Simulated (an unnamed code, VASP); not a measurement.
# Cross-check of HfSeS between VASP and the unnamed code

Aim: how closely do two programs agree when they are given the same cell, functional and k mesh? Of the first pair: The structure shown is the start of the unnamed-code relaxation below; VASP solves that cell, so the two are compared at the walk's first step.

Program: the unnamed code. Level of theory: plane waves, with VASP 6.6.1 beside it; PBE. Results are calculated unless marked as measured.

### Step 1. The structure

The cell holds 3 atoms: 1 Hf, 1 Se and 1 S. Cell: a = 3.750 Å, b = 6.495 Å, c = 29.795 Å, α = 90.0°, β = 90.0°, γ = 150.0°. Vacuum lies along c. The height across the vacuum is the one that the program set for its solve, not the one typed.

### Step 2. The unnamed code: relaxation, PBE

The unnamed code runs on its default PAW (the set named soft_2) files.

The two programs are compared at the cell with which this relaxation starts, whose forces are those of its first step.

input.yaml

```yaml
crystal:
  lattice:
    - [3.75002383, 0.0, 0.0]
    - [-5.62503575, 3.2476159, 0.0]
    - [0.0, 0.0, 18.99728789]
  atoms:
    - { symbol: Hf, position: [0.0, 0.0, 0.49384164] }
    - { symbol: Se, position: [0.0, 0.66666667, 0.57888726] }
    - { symbol: S, position: [0.0, 0.33333333, 0.42111274] }
  periodic: [true, true, false]
kpoints:
  mp_grid: { grid: [12, 12, 1] }
scf:
  occupations: { method: fermi_dirac, width: 0.05 }
hamiltonian:
  xc: pbe
  pseudopotentials: { kind: paw }
output:
  forces: true
  stress: true
relax:
  f_tol: 0.02
  max_steps: 50
  cell: {}
```

Started as:

```sh
$ dft run input.yaml --threads 4 --pin off --max-ram 8192MiB --backend cpu --events-out ev --progress --plain --runs-dir out
```

Numbers of over 12 decimals in the logs are rounded to 6 here.

Log:

```text
Warning: crystal.periodic: the lattice vector that does not repeat stood 0.000° off the slab's normal, 18.997 Å along it as the deck builds it. The run solves the slab on a vector along the normal, 29.795 Å long, with every atom where it was (on the deck's vector they left 16.00 Å outside them, and the widest stretch free of ions among them is 1.62 Å). A fractional position that the run reports is one of the run's ce [...]
crystal.periodic: the lattice vector that does not repeat stood 0.000° off the slab's normal, 18.997 Å along it as the deck builds it. The run solves the slab on a vector along the normal, 29.795 Å long, with every atom where it was (on the deck's vector they left 16.00 Å outside them, and the widest stretch free of ions among them is 1.62 Å). A fractional position that the run reports is one of the run's cell, which [...]
Engine: dft, aarch64-unknown-linux-gnu
Pseudopotentials: kind: paw
Pseudopotential: Hf, paw, valence charge 26, recommended cutoff 420 eV (normal), Hf.paw
Pseudopotential: Se, paw, valence charge 16, recommended cutoff 420 eV (normal), Se.paw
Pseudopotential: S, paw, valence charge 6, recommended cutoff 420 eV (normal), S.paw
Functional definition: PBE
  parameter kappa = 0.804
  parameter beta = 0.066725
  exchange = pbe_x(kappa = kappa, mu = beta*pi^2/3)
  correlation = pbe_c(beta = beta)
Crystal: 3 atoms, lattice volume = 362.857 Å³
Basis set: ecut = 420 eV, 7143 PW (Γ), exchange–correlation on 54×90×400 points (8 copies of the dense FFT grid, shifted against one another)
Bands: 29, of which v1, the nominal top of the filled ones, is band 24 counted from 1 (23 counted from 0)
Symmetry: 6 space group operations
Space group: P3m1 (ITA 156), of the structure as read, at distance tolerance 7.1e-5 Å
k-points: 19 of 144 (time reversal used)
Non-local potential: Hf, projectors of the file, l = 0: 3, l = 1: 2, l = 2: 2, l = 3: 3
Non-local potential: Se, projectors of the file, l = 0: 2, l = 1: 2, l = 2: 3, l = 3: 1
Non-local potential: S, projectors of the file, l = 0: 2, l = 1: 2, l = 2: 2
PAW form: soft (Blöchl's): semilocal exchange-correlation on the pseudo side does not see the compensation charge
PAW one-centre angular grid: Hf, 590 points (default); XC on 64 Gauss nodes
PAW one-centre angular grid: Se, 590 points (default); XC on 64 Gauss nodes
PAW one-centre angular grid: S, 110 points (default); XC on 64 Gauss nodes
Initial density: superposition of atomic densities (neutral atoms: chi_scale 0, normalization atom), corrected by the library's trained network
Initial wavefunctions: pseudopotential atomic-orbital guess
Functional: x = pbe(κ = 0.804, μ = 0.219515), c = pbe(β = 0.066725)
SCF iter   1: F=—  HF=-22096.862423 eV  |F-HF|=—  |Δ(HF+E_count)|=         —  Δρ=9.83e-4  dr2=2.31e-2  ethr=1.77e-3  ⟨swp⟩=12.1  Hψ=3375  notcnv=0
[...]
SCF 2 converged in 7 iterations: F = -22096.870138 eV  dr2 = 4.34e-8
relax step   2: F+E_penalty+E_count = -22096.87013842 eV  Δ(F+E_penalty+E_count) = -7.452e-3 eV  max|allowed force component| = 6.693e-2 eV/Å  Δτ_max = 0.0046 Å  P = +0.081 N/m  Ω = 355.738 Å³  energy of the carried Pulay correction = +2.029e-4 eV  fix = [c, alpha, beta]  reactions: c +0.000 N/m  (7 SCF iters, dr2 threshold 3.00e-7 eV, accepted)
[...]
relax step   3: F+E_penalty+E_count = -22096.86991703 eV  Δ(F+E_penalty+E_count) = +2.214e-4 eV  max|allowed force component| = 8.683e-2 eV/Å  Δτ_max = 0.0152 Å  P = -0.040 N/m  Ω = 354.507 Å³  energy of the carried Pulay correction = +2.384e-4 eV  fix = [c, alpha, beta]  (6 SCF iters, dr2 threshold 2.80e-7 eV, rejected (line search))
[...]
relax step   4: F+E_penalty+E_count = -22096.87046498 eV  Δ(F+E_penalty+E_count) = -3.266e-4 eV  max|allowed force component| = 3.205e-4 eV/Å  Δτ_max = 0.0063 Å  P = -0.002 N/m  Ω = 355.406 Å³  energy of the carried Pulay correction = +2.124e-4 eV  fix = [c, alpha, beta]  reactions: c -0.000 N/m  (10 SCF iters, accepted)
[...]
relax step   5: F+E_penalty+E_count = -22096.87025583 eV  Δ(F+E_penalty+E_count) = +2.091e-4 eV  max|allowed force component| = 2.474e-4 eV/Å  Δτ_max = 0.0000 Å  P = -0.003 N/m  Ω = 355.406 Å³  fix = [c, alpha, beta]  reactions: c -0.000 N/m  stress off target by 2.61e-3 N/m on what of the cell is left free  SCF on the basis re-selected at this cell (its energy is not comparable with the rows above)  (7 SCF iters)
basis re-selected at this cell: Δ(F+E_penalty+E_count) = +2.091e-4 eV, ΔP = -0.000 N/m vs the last step (what re-selecting the basis moved, of the pressure what is left beyond the Pulay correction that the steps carried, after the strain that the cell walked since its last selection, with what the two solves' SCF thresholds leave and, on support functions, any second-order correction that the steps lacked; it is no measure of the basis error at this ecutwfc). The dense FFT grid was sized anew with the basis: this SCF ran on 25×45×200 points, the steps before it on 27×45×200, so part of this shift can come from that change (see relax.cell in the input reference). [rest of the remark cut]
SCF converged after 7 iterations
Free energy (F): -22096.870256 eV
Harris-Foulkes:  -22096.870256 eV  (|F-HF|=1.46e-11)
Internal energy: -22096.870245 eV  (E = F + TS)
E sigma→0 (E₀):  -22096.870250 eV
Entropy (-TS):   -0.000011 eV (-0.004 meV/atom)
Fermi energy:    -5.408603 eV
--- Per-component energies (eV) ---
  E_band       = -1307.709953
  E_kinetic    = 645.007694
  E_local      = -116455.931659  (includes V_loc(G=0)·N_el)
  E_nonlocal   = -1811.824332
  E_hartree    = 57562.762981
  E_xc         = -500.749690
  E_vxc        = -450.914271  (∫ρ·V_xc dr)
  E_paw        = -9437.683767  (= ΣΔE_a)
  E_vpaw       = 1640.427519  (= ΣTr[D̂ρ^β])
  E_aug_tail   = -0.000588  (compensation charges beyond the density's cutoff)
  E_ewald      = 47901.549116
  E_smearing   = -0.000011  (= −TS)
  E_closure    = -0.000000  (closes the sum)
  Σ components = -22096.870256   (vs F -22096.870256, Δ=0.00e0)
--- Forces (eV/Å), atoms counted from 1 ---
  atom   1  Hf    -0.00000000     0.00000000     0.00024692
  atom   2  Se     0.00000000    -0.00000000    -0.00003351
  atom   3  S     -0.00000000     0.00000000    -0.00021492
  max |Σ_I F_I| component: 1.51e-6 eV/Å
--- 2D stress c σ (N/m, compression-positive) ---
       -0.002615       0.000000      -0.000000
        0.000000      -0.002615       0.000000
       -0.000000       0.000000      -0.000000
  P = ½ c Tr σ = -0.0026 N/m
--- Relaxed structure (4 steps of the walk, 3 accepted, 1 SCFs on fresh bases) ---
  F+E_penalty+E_count = -22096.87025583 eV   max|allowed force component| = 2.474e-4 eV/Å   (the final SCF, on the basis selected at the relaxed cell)
  cell:  # Å, volume = 355.4063 Å³
    - [3.711322, 2.8569595748468437e-9, 0]
    - [-5.566983, 3.214099, 0]
    - [0, 0, 29.794576]
  atoms:
    - { symbol: Hf, position: [0, 0, 0.314845] }
    - { symbol: Se, position: [3.3306690738754696e-16, 0.666667, 0.369470] }
    - { symbol: S, position: [1.1102230246251565e-16, 0.333333, 0.268172] }
```

Run time: 20 s. Hardware: 4 threads of Arm Neoverse V2, shared host; peak memory 0.77 GiB.

The column dr2 measures how far the density is from self-consistency, as an energy; F and HF (Harris–Foulkes) agree once it is small.

### Step 3. VASP: single point, PBE, start cell, pair 1

The same cell, functional, mesh and smearing now go to VASP, with its own data sets.

Lines of VASP's logs that name or quote its potential files are left out.

INCAR

```
SYSTEM = HfSeS
PREC = Accurate
ENCUT = 400
EDIFF = 1E-06
NELM = 120
ISMEAR = -1
SIGMA = 0.05
LREAL = .FALSE.
ALGO = Normal
GGA = PE
NBANDS = 17
LASPH = .TRUE.
LORBIT = 11
LWAVE = .FALSE.
LCHARG = .FALSE.
ISIF = 2
LDIPOL = .TRUE.
IDIPOL = 3
DIPOL = 0.5 0.5 0.317
LVHAR = .TRUE.
GGA_COMPAT = .FALSE.
EFERMI = MIDGAP
NELMDL = -8
```

POSCAR

```
HfSeS
1.0
    3.7500240000      0.0000000000      0.0000000000
   -5.6250360000      3.2476160000      0.0000000000
    0.0000000000      0.0000000000     29.7945760000
Hf Se S
1 1 1
Direct
    0.0000000000      0.0000000000      0.3148778489
    0.9999998460      0.6666665640      0.3691036919
    0.0000001540      0.3333334360      0.2685052474
```

KPOINTS

```
Automatic mesh
0
Gamma
12 12 1
0 0 0
```

Potentials, in the order of the species: Hf_pv, Se and S (PBE family, release 64).

Started as:

```sh
$ mpirun -np 1 vasp_std
```

Log:

```text
[banner, memory and clock lines left out]
running    1 mpi-ranks, on    1 nodes
 distrk:  each k-point on    1 cores,    1 groups
 distr:  one band on    1 cores,    1 groups

 POSCAR found type information on POSCAR HfSeS
 POSCAR found :  3 types and       3 ions
 LDA part: xc-table for (Slater+PW92), standard interpolation
 POSCAR, INCAR and KPOINTS ok, starting setup
 FFT: planning ... GRIDC
 FFT: planning ... GRID_SOFT
 FFT: planning ... GRID
 WAVECAR not read
 entering main loop
       N       E                     dE             d eps       ncg     rms          rms(c)
DAV:   1     0.102530821245E+03    0.10253E+03   -0.81380E+03   814   0.733E+02
DAV:   2    -0.981492843084E+01   -0.11235E+03   -0.11001E+03   852   0.155E+02
DAV:   3    -0.234891576747E+02   -0.13674E+02   -0.13629E+02   924   0.543E+01
DAV:   4    -0.236865302444E+02   -0.19737E+00   -0.19686E+00   930   0.812E+00
DAV:   5    -0.236910869360E+02   -0.45567E-02   -0.45528E-02   939   0.117E+00
DAV:   6    -0.236912776279E+02   -0.19069E-03   -0.19057E-03   932   0.235E-01
DAV:   7    -0.236912869996E+02   -0.93716E-05   -0.93702E-05   948   0.486E-02
DAV:   8    -0.236912874131E+02   -0.41353E-06   -0.41346E-06   900   0.103E-02    0.444E+01
DAV:   9    -0.220354026088E+02    0.16559E+01   -0.48858E+00   749   0.102E+01    0.337E+01
DAV:  10    -0.220661754529E+02   -0.30773E-01   -0.22093E+00   878   0.844E+00    0.914E+00
DAV:  11    -0.219377477814E+02    0.12843E+00   -0.54825E-01   790   0.417E+00    0.246E+00
DAV:  12    -0.219370672653E+02    0.68052E-03   -0.46264E-02   929   0.127E+00    0.530E-01
DAV:  13    -0.219367248295E+02    0.34244E-03   -0.41272E-03   908   0.356E-01    0.234E-01
DAV:  14    -0.219365340757E+02    0.19075E-03   -0.43329E-04   963   0.123E-01    0.128E-01
[...]
DAV:  20    -0.219368788907E+02   -0.45862E-04   -0.15469E-06   792   0.535E-03    0.737E-03
DAV:  21    -0.219368980504E+02   -0.19160E-04   -0.29467E-07   787   0.251E-03    0.238E-03
DAV:  22    -0.219369216613E+02   -0.23611E-04   -0.96339E-07   684   0.294E-03    0.698E-03
DAV:  23    -0.219369260013E+02   -0.43400E-05   -0.58612E-08   762   0.992E-04    0.373E-03
DAV:  24    -0.219369345069E+02   -0.85056E-05   -0.22734E-07   650   0.151E-03    0.118E-03
DAV:  25    -0.219369365811E+02   -0.20742E-05   -0.23722E-08   671   0.581E-04    0.117E-03
DAV:  26    -0.219369391476E+02   -0.25665E-05   -0.55702E-08   665   0.564E-04    0.576E-04
DAV:  27    -0.219369401375E+02   -0.98988E-06   -0.15450E-08   719   0.334E-04
   1 F= -.21936940E+02 E0= -.21936938E+02  d E =-.374714E-05
```

[end of part 1 of 2]

[Lines on the potential files, build, host, timing and source positions are cut from VASP's logs without a mark.]

[Logs are printed without paths, hosts, clocks, repeated set-up lines and the standing remarks that a program may print on its own settings, such as how far it seeks lower states.]

[Hosts, paths, dates, database ids (printed as entryN), source tags and the programs' standing remarks are cut or masked in the printed files.]

[VASP runs that did not converge can be left out without a line of their own.]
